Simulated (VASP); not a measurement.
# Rb2TlSbF6 (Fm-3m) in VASP: single point with PBEsol

Aim: the single point of Rb2TlSbF6 with PBEsol.

Everything below comes from runs of VASP 6.6.1. Logs are shortened: lines on timing, memory, paths and dates and some standing lists are left out, and cuts for length are marked.

## 1. The cell of the first run

Symmetry: Fm-3m, No. 225, cubic system. The conventional cell has a = 9.735 Å, b = 9.735 Å, c = 9.735 Å, α = 90.00°, β = 90.00°, γ = 90.00°. Rb (site symmetry -43m) has 12 F at 3.45 Å and 4 Tl at 4.22 Å and 4 Sb at 4.22 Å within 4.5 Å. Within 3.5 Å of Tl (site symmetry m-3m) lie 6 F at 2.67 Å. Sb (site symmetry m-3m) has 6 F at 2.20 Å within 2.9 Å. F (site symmetry 4mm) has 1 Sb at 2.20 Å and 1 Tl at 2.67 Å within 2.9 Å.

## 2. Single point, PBEsol

Contents of INCAR:

```
SYSTEM = Rb2TlSbF6
PREC     = Accurate       ! precision mode
ENCUT    = 520            ! plane-wave cutoff, eV
EDIFF    = 1E-7           ! SCF threshold, eV
ISMEAR   = -1             ! smearing method
SIGMA    = 0.05           ! smearing width, eV
LREAL    = .False.        ! projectors in reciprocal space
LASPH    = .True.         ! aspherical terms in the spheres
NELM     = 60             ! most SCF steps
ALGO     = Normal         ! electronic algorithm
ISIF     = 2              ! what is computed and relaxed
LWAVE    = .False.        ! write WAVECAR
LCHARG   = .True.         ! write CHGCAR
GGA      = PS             ! functional
LELF     = .True.         ! ELF
LVHAR    = .True.       
NBANDS   = 50             ! bands
```

Contents of KPOINTS:

```
regular mesh
0
Gamma
  4 4 4
  0 0 0
```

Contents of POSCAR:

```
Rb2TlSbF6
1.0
    0.0000000000      4.8672720000      4.8672720000
    4.8672720000      0.0000000000      4.8672720000
    4.8672720000      4.8672720000      0.0000000000
Rb Tl Sb F
2 1 1 6
Direct
    0.7500000000      0.7500000000      0.7500000000
    0.2500000000      0.2500000000      0.2500000000
    0.5000000000      0.5000000000      0.5000000000
    0.0000000000      0.0000000000      0.0000000000
    0.7738120000      0.2261880000      0.2261880000
    0.2261880000      0.2261880000      0.7738120000
    0.2261880000      0.7738120000      0.7738120000
    0.2261880000      0.7738120000      0.2261880000
    0.7738120000      0.2261880000      0.7738120000
    0.7738120000      0.7738120000      0.2261880000
```

Potentials or basis: VASP PAW PBE potentials, release 64 (Rb_sv, Tl_d, Sb, F).

Launch:

```sh
cat potpaw_PBE.64/Rb_sv/POTCAR potpaw_PBE.64/Tl_d/POTCAR potpaw_PBE.64/Sb/POTCAR potpaw_PBE.64/F/POTCAR > POTCAR
mpirun -np 1 vasp_std > vasp.out
```

OUTCAR:

```text
SYSTEM = Rb2TlSbF6
   PREC = Accurate
   ENCUT = 520
   EDIFF = 1E-7
   ISMEAR = -1
   LREAL = .False.
   LASPH = .True.
   NELM = 60
   ISIF = 2
   GGA = PS

 ion  position               nearest neighbor table
   1  0.750  0.750  0.750-   7 3.45   9 3.45  10 3.45   5 3.45   8 3.45  10 3.45   5 3.45   6 3.45
                             9 3.45   6 3.45   7 3.45   8 3.45   4 4.22   3 4.22   3 4.22   4 4.22
   2  0.250  0.250  0.250-   5 3.45   9 3.45  10 3.45   7 3.45   8 3.45  10 3.45   6 3.45   7 3.45
                             9 3.45   5 3.45   6 3.45   8 3.45   3 4.22   4 4.22   4 4.22   4 4.22
   3  0.500  0.500  0.500-   5 2.67   6 2.67   7 2.67   8 2.67   9 2.67  10 2.67   2 4.22   2 4.22
                             1 4.22   2 4.22   2 4.22   1 4.22   1 4.22   1 4.22
   4  0.000  0.000  0.000-   5 2.20   6 2.20   7 2.20   8 2.20   9 2.20  10 2.20   1 4.22   1 4.22
                             1 4.22   2 4.22   1 4.22   2 4.22   2 4.22   2 4.22
   5  0.774  0.226  0.226-   4 2.20   3 2.67   2 3.45   1 3.45   1 3.45   2 3.45
   6  0.226  0.226  0.774-   4 2.20   3 2.67   2 3.45   1 3.45   1 3.45   2 3.45
   7  0.226  0.774  0.774-   4 2.20   3 2.67   1 3.45   1 3.45   2 3.45   2 3.45
   8  0.226  0.774  0.226-   4 2.20   3 2.67   2 3.45   1 3.45   1 3.45   2 3.45
   9  0.774  0.226  0.774-   4 2.20   3 2.67   1 3.45   1 3.45   2 3.45   2 3.45
  10  0.774  0.774  0.226-   4 2.20   3 2.67   1 3.45   1 3.45   2 3.45   2 3.45

  LATTYP: Found a face centered cubic cell.
 ALAT       =     9.7345440000

  Lattice vectors:

 A1 = (   0.0000000000,   4.8672720000,   4.8672720000)
 A2 = (   4.8672720000,   0.0000000000,   4.8672720000)
 A3 = (   4.8672720000,   4.8672720000,   0.0000000000)

Analysis of symmetry for initial positions (statically):
=====================================================================
 Subroutine PRICEL returns:
 Original cell was already a primitive cell.

 Routine SETGRP: Setting up the symmetry group for a
 face centered cubic supercell.

 Subroutine GETGRP returns: Found 48 space group operations
 (whereof 48 operations were pure point group operations)
 out of a pool of 48 trial point group operations.

The static configuration has the point symmetry O_h .

Analysis of symmetry for dynamics (positions and initial velocities):
=====================================================================
 Subroutine PRICEL returns:
 Original cell was already a primitive cell.

 Routine SETGRP: Setting up the symmetry group for a
 face centered cubic supercell.

 Subroutine GETGRP returns: Found 48 space group operations
 (whereof 48 operations were pure point group operations)
 out of a pool of 48 trial point group operations.

The dynamic configuration has the point symmetry O_h .

 Subroutine INISYM returns: Found 48 space group operations
 (whereof 48 operations are pure point group operations),
 and found     1 'primitive' translations

----------------------------------------------------------------------------------------

                                     Primitive cell

  volume of cell :     230.6146

  direct lattice vectors                    reciprocal lattice vectors
     0.000000000  4.867272000  4.867272000    -0.102726948  0.102726948  0.102726948
     4.867272000  0.000000000  4.867272000     0.102726948 -0.102726948  0.102726948
     4.867272000  4.867272000  0.000000000     0.102726948  0.102726948 -0.102726948

  length of vectors
     6.883362074  6.883362074  6.883362074     0.177928294  0.177928294  0.177928294

  position of ions in fractional coordinates (direct lattice)
     0.750000000  0.750000000  0.750000000
     0.250000000  0.250000000  0.250000000
     0.500000000  0.500000000  0.500000000
     0.000000000  0.000000000  0.000000000
     0.773812000  0.226188000  0.226188000
     0.226188000  0.226188000  0.773812000
     0.226188000  0.773812000  0.773812000
     0.226188000  0.773812000  0.226188000
     0.773812000  0.226188000  0.773812000
     0.773812000  0.773812000  0.226188000

  ion indices of the primitive-cell ions
   primitive index   ion index
                 1           1
                 2           2
                 3           3
                 4           4
                 5           5
                 6           6
                 7           7
                 8           8
                 9           9
                10          10

----------------------------------------------------------------------------------------

 KPOINTS: regular mesh

Automatic generation of k-mesh.
 Grid dimensions read from file:
 generate k-points for:    4    4    4

 Generating k-lattice:

  Cartesian coordinates                     Fractional coordinates (reciprocal lattice)
    -0.025681737  0.025681737  0.025681737     0.250000000  0.000000000  0.000000000
     0.025681737 -0.025681737  0.025681737     0.000000000  0.250000000  0.000000000
     0.025681737  0.025681737 -0.025681737     0.000000000  0.000000000  0.250000000

  Length of vectors
     0.044482074  0.044482074  0.044482074

  Shift w.r.t. Gamma in fractional coordinates (k-lattice)
     0.000000000  0.000000000  0.000000000

 Subroutine IBZKPT returns following result:
 ===========================================

 Found      8 irreducible k-points:

 Following reciprocal coordinates:
            Coordinates               Weight
  0.000000  0.000000  0.000000      1.000000
  0.250000  0.000000  0.000000      8.000000
  0.500000  0.000000  0.000000      4.000000
  0.250000  0.250000  0.000000      6.000000
  0.500000  0.250000  0.000000     24.000000
 -0.250000  0.250000  0.000000     12.000000
  0.500000  0.500000  0.000000      3.000000
 -0.250000  0.500000  0.250000      6.000000
   k-points           NKPTS =      8   k-points in BZ     NKDIM =      8   number of bands    NBANDS=     50
   number of dos      NEDOS =    301   number of ions     NIONS =     10
   total plane-waves  NPLWV = 157464
   dimension x,y,z NGX =    54 NGY =   54 NGZ =   54
   dimension x,y,z NGXF=   108 NGYF=  108 NGZF=  108
   ions per type =               2   1   1   6
   NGX,Y,Z   is equivalent  to a cutoff of  13.04, 13.04, 13.04 a.u.
   NGXF,Y,Z  is equivalent  to a cutoff of  26.08, 26.08, 26.08 a.u.
 SYSTEM =  Rb2TlSbF6
   PREC   = accura    normal or accurate (medium, high low for compatibility)
   ISTART =      0    job   : 0-new  1-cont  2-samecut
   ICHARG =      2    charge: 1-file 2-atom 10-const
   ISPIN  =      1    spin polarized calculation?
   LNONCOLLINEAR =      F non collinear calculations
   LSORBIT =      F    spin-orbit coupling
   LASPH  =      T    aspherical Exc in radial PAW
   ENCUT  =  520.0 eV  38.22 Ry    6.18 a.u.  12.80 12.80 12.80*2*pi/ulx,y,z
   NELM   =     60;   NELMIN=  2; NELMDL= -5     # of ELM steps
   EDIFF  = 0.1E-06   stopping-criterion for ELM
   LREAL  =      F    real-space projection
   EDIFFG = 0.1E-05   stopping-criterion for IOM
   NSW    =      0    number of steps for IOM
   IBRION =     -1    ionic relax: 0-MD 1-quasi-New 2-CG
   NFREE  =      0    steps in history (QN), initial steepest desc. (CG)
   ISIF   =      2    stress and relaxation
   ISYM   =      2    0-nonsym 1-usesym 2-fastsym
   POTIM  = 0.5000    time-step for ionic-motion
   TEBEG  =    0.0;   TEEND  =   0.0 temperature during run
   PSTRESS=    0.0 pullay stress
   NELECT =      78.0000    total number of electrons
   NUPDOWN=      -1.0000    fix difference up-down
   EMIN   =  10.00;   EMAX   =-10.00  energy-range for DOS
   EFERMI =   0.00;   METHOD = LEGACY
   ISMEAR =    -1;   SIGMA  =   0.05  broadening in eV -4-tet -1-fermi 0-gaus
   EFERMI_NEDOS =   21; number of points for ismear=-14 and -15
   IALGO  =     38    algorithm
   IMIX   =      4    mixing-type and parameters
     AMIX     =   0.40;   BMIX     =  1.00
     AMIX_MAG =   1.60;   BMIX_MAG =  1.00
  volume/ion in A,a.u.               =      23.06       155.63
  Fermi-wavevector in a.u.,A,eV,Ry     =   1.140628  2.155475 17.701623  1.301033
  Thomas-Fermi vector in A             =   2.277330
   LORBIT       =      0    0 simple, 1 ext, 2 COOP (PROOUT), +10 PAW based schemes
   GGA     = PS    functional components
   LHFCALC =     F    Hartree Fock is set to
   AEXX    =    0.0000 exact exchange contribution
   IVDW    =     0    specifies the selected vdW correction
   LEPSILON=     F    determine dielectric tensor
   LRPA    =     F    only Hartree local field effects (RPA)
 non-spin polarized calculation
  energy-cutoff  :      520.00
  volume of cell :      230.61
 maximum number of plane-waves:      6230
 NGX is ok and might be reduce to    54
   NGX = 25   NGY = 25   NGZ = 25

 number of electron      78.0000034 magnetization

 Free energy of the ion-electron system (eV)
  ---------------------------------------------------
  ext. energy  EPLUGINS =         0.00000000
  ---------------------------------------------------
  free energy    TOTEN  =       -44.39472573 eV

  energy without entropy =      -44.39472573  energy(sigma->0) =      -44.39472573

 E-fermi :   2.4275     XC(G=0):  -8.1003

 val. band max:        1.4113367020   @ k =   0.0000   0.0000   0.0000
 cond. band min:       3.9142691764   @ k =   0.0000   0.0000   0.0000
 fundamental gap:      2.5029324744
 Fermi energy:         2.4275181020

 k-point     1 :       0.0000    0.0000    0.0000
  band No.  band energies     occupation
      1     -25.6377      2.00000
      2     -25.6294      2.00000
      3     -21.6464      2.00000
      4     -21.3751      2.00000
      5     -21.3751      2.00000
      6     -21.3751      2.00000
[... 42 lines left out ...]
     49       7.9511      0.00000
     50       8.3937      0.00000
[... 369 lines left out ...]
     49       7.9248      0.00000
     50       7.9592      0.00000

------------------------ aborting loop because EDIFF is reached ----------------------------------------

  FORCE on cell =-STRESS in cart. coord.  units (eV):
  Direction    XX          YY          ZZ          XY          YZ          ZX
  --------------------------------------------------------------------------------------
  -------------------------------------------------------------------------------------
  Total       -2.7946372     -2.7946372     -2.7946372     -0.0000000      0.0000000     -0.0000000
  in kB      -19.4155264    -19.4155264    -19.4155264     -0.0000000      0.0000000     -0.0000000
  external PRESSURE =     -19.4155264 kB  Pullay stress =       0.0000000 kB

 VOLUME and BASIS-vectors are now :
 -----------------------------------------------------------------------------
  energy-cutoff  :      520.00
  volume of cell :      230.61
      direct lattice vectors                 reciprocal lattice vectors
     0.000000000  4.867272000  4.867272000    -0.102726948  0.102726948  0.102726948
     4.867272000  0.000000000  4.867272000     0.102726948 -0.102726948  0.102726948
     4.867272000  4.867272000  0.000000000     0.102726948  0.102726948 -0.102726948

 POSITION                                       TOTAL-FORCE (eV/Angst)
 -----------------------------------------------------------------------------------
      7.30091      7.30091      7.30091        -0.000000      0.000000     -0.000000
      2.43364      2.43364      2.43364        -0.000000     -0.000000     -0.000000
      4.86727      4.86727      4.86727         0.000000     -0.000000     -0.000000
      0.00000      0.00000      0.00000         0.000000     -0.000000     -0.000000
      2.20184      4.86727      4.86727        -0.119581      0.000000     -0.000000
      4.86727      4.86727      2.20184         0.000000      0.000000     -0.119581
      7.53271      4.86727      4.86727         0.119581      0.000000     -0.000000
      4.86727      2.20184      4.86727         0.000000     -0.119581     -0.000000
      4.86727      7.53271      4.86727         0.000000      0.119581     -0.000000
      4.86727      4.86727      7.53271         0.000000      0.000000      0.119581
 -----------------------------------------------------------------------------------
    total drift:                               -0.000000     -0.000000      0.000000

  FREE ENERGIE OF THE ION-ELECTRON SYSTEM (eV)
  ---------------------------------------------------
  free  energy   TOTEN  =       -44.3947257254 eV

  energy  without entropy=      -44.3947257254  energy(sigma->0) =      -44.39472573
```

Wall time 3.8 min (1 thread of AMD EPYC 7R43 (Zen 3), shared host); peak memory 0.41 GiB.

What came out:

| Property | Result |
| --- | --- |
| Free energy | -44.3947 eV |
| Pressure | -1.9 GPa |
| Largest force | 0.120 eV/Å |
| Band gap on the k mesh | 2.50 eV |

Forces in eV/Å, atoms in the order of the input:
```
Rb   0.000  0.000  0.000
Rb   0.000  0.000  0.000
Tl   0.000  0.000  0.000
Sb   0.000  0.000  0.000
F   -0.120  0.000  0.000
F    0.000  0.000 -0.120
F    0.120  0.000  0.000
F    0.000 -0.120  0.000
F    0.000  0.120  0.000
F    0.000  0.000  0.120
```

Levels at points of the mesh, in eV from the valence-band top:
| k point | band 35 | band 36 | band 37 | band 38 | band 39 | band 40 | band 41 | band 42 | band 43 | band 44 |
| --- | --- | --- | --- | --- | --- | --- | --- | --- | --- | --- |
| (0.00, 0.00, 0.00) | -4.09 | -3.77 | -3.77 | -3.77 | 0.00 | 2.50 | 2.50 | 2.50 | 3.42 | 5.09 |
| (0.50, 0.00, 0.00) | -3.87 | -3.87 | -3.84 | -2.70 | -1.51 | 3.54 | 3.75 | 3.79 | 3.79 | 3.97 |
| (0.50, 0.50, 0.00) | -3.92 | -3.92 | -3.78 | -2.37 | -0.82 | 2.51 | 3.00 | 3.00 | 4.95 | 5.03 |

Caveat: the PAW data sets were made with another functional, which shifts forces and pressure a little; spin-orbit coupling is left out, which moves the levels of the heavy elements. A k mesh can miss the band edges.
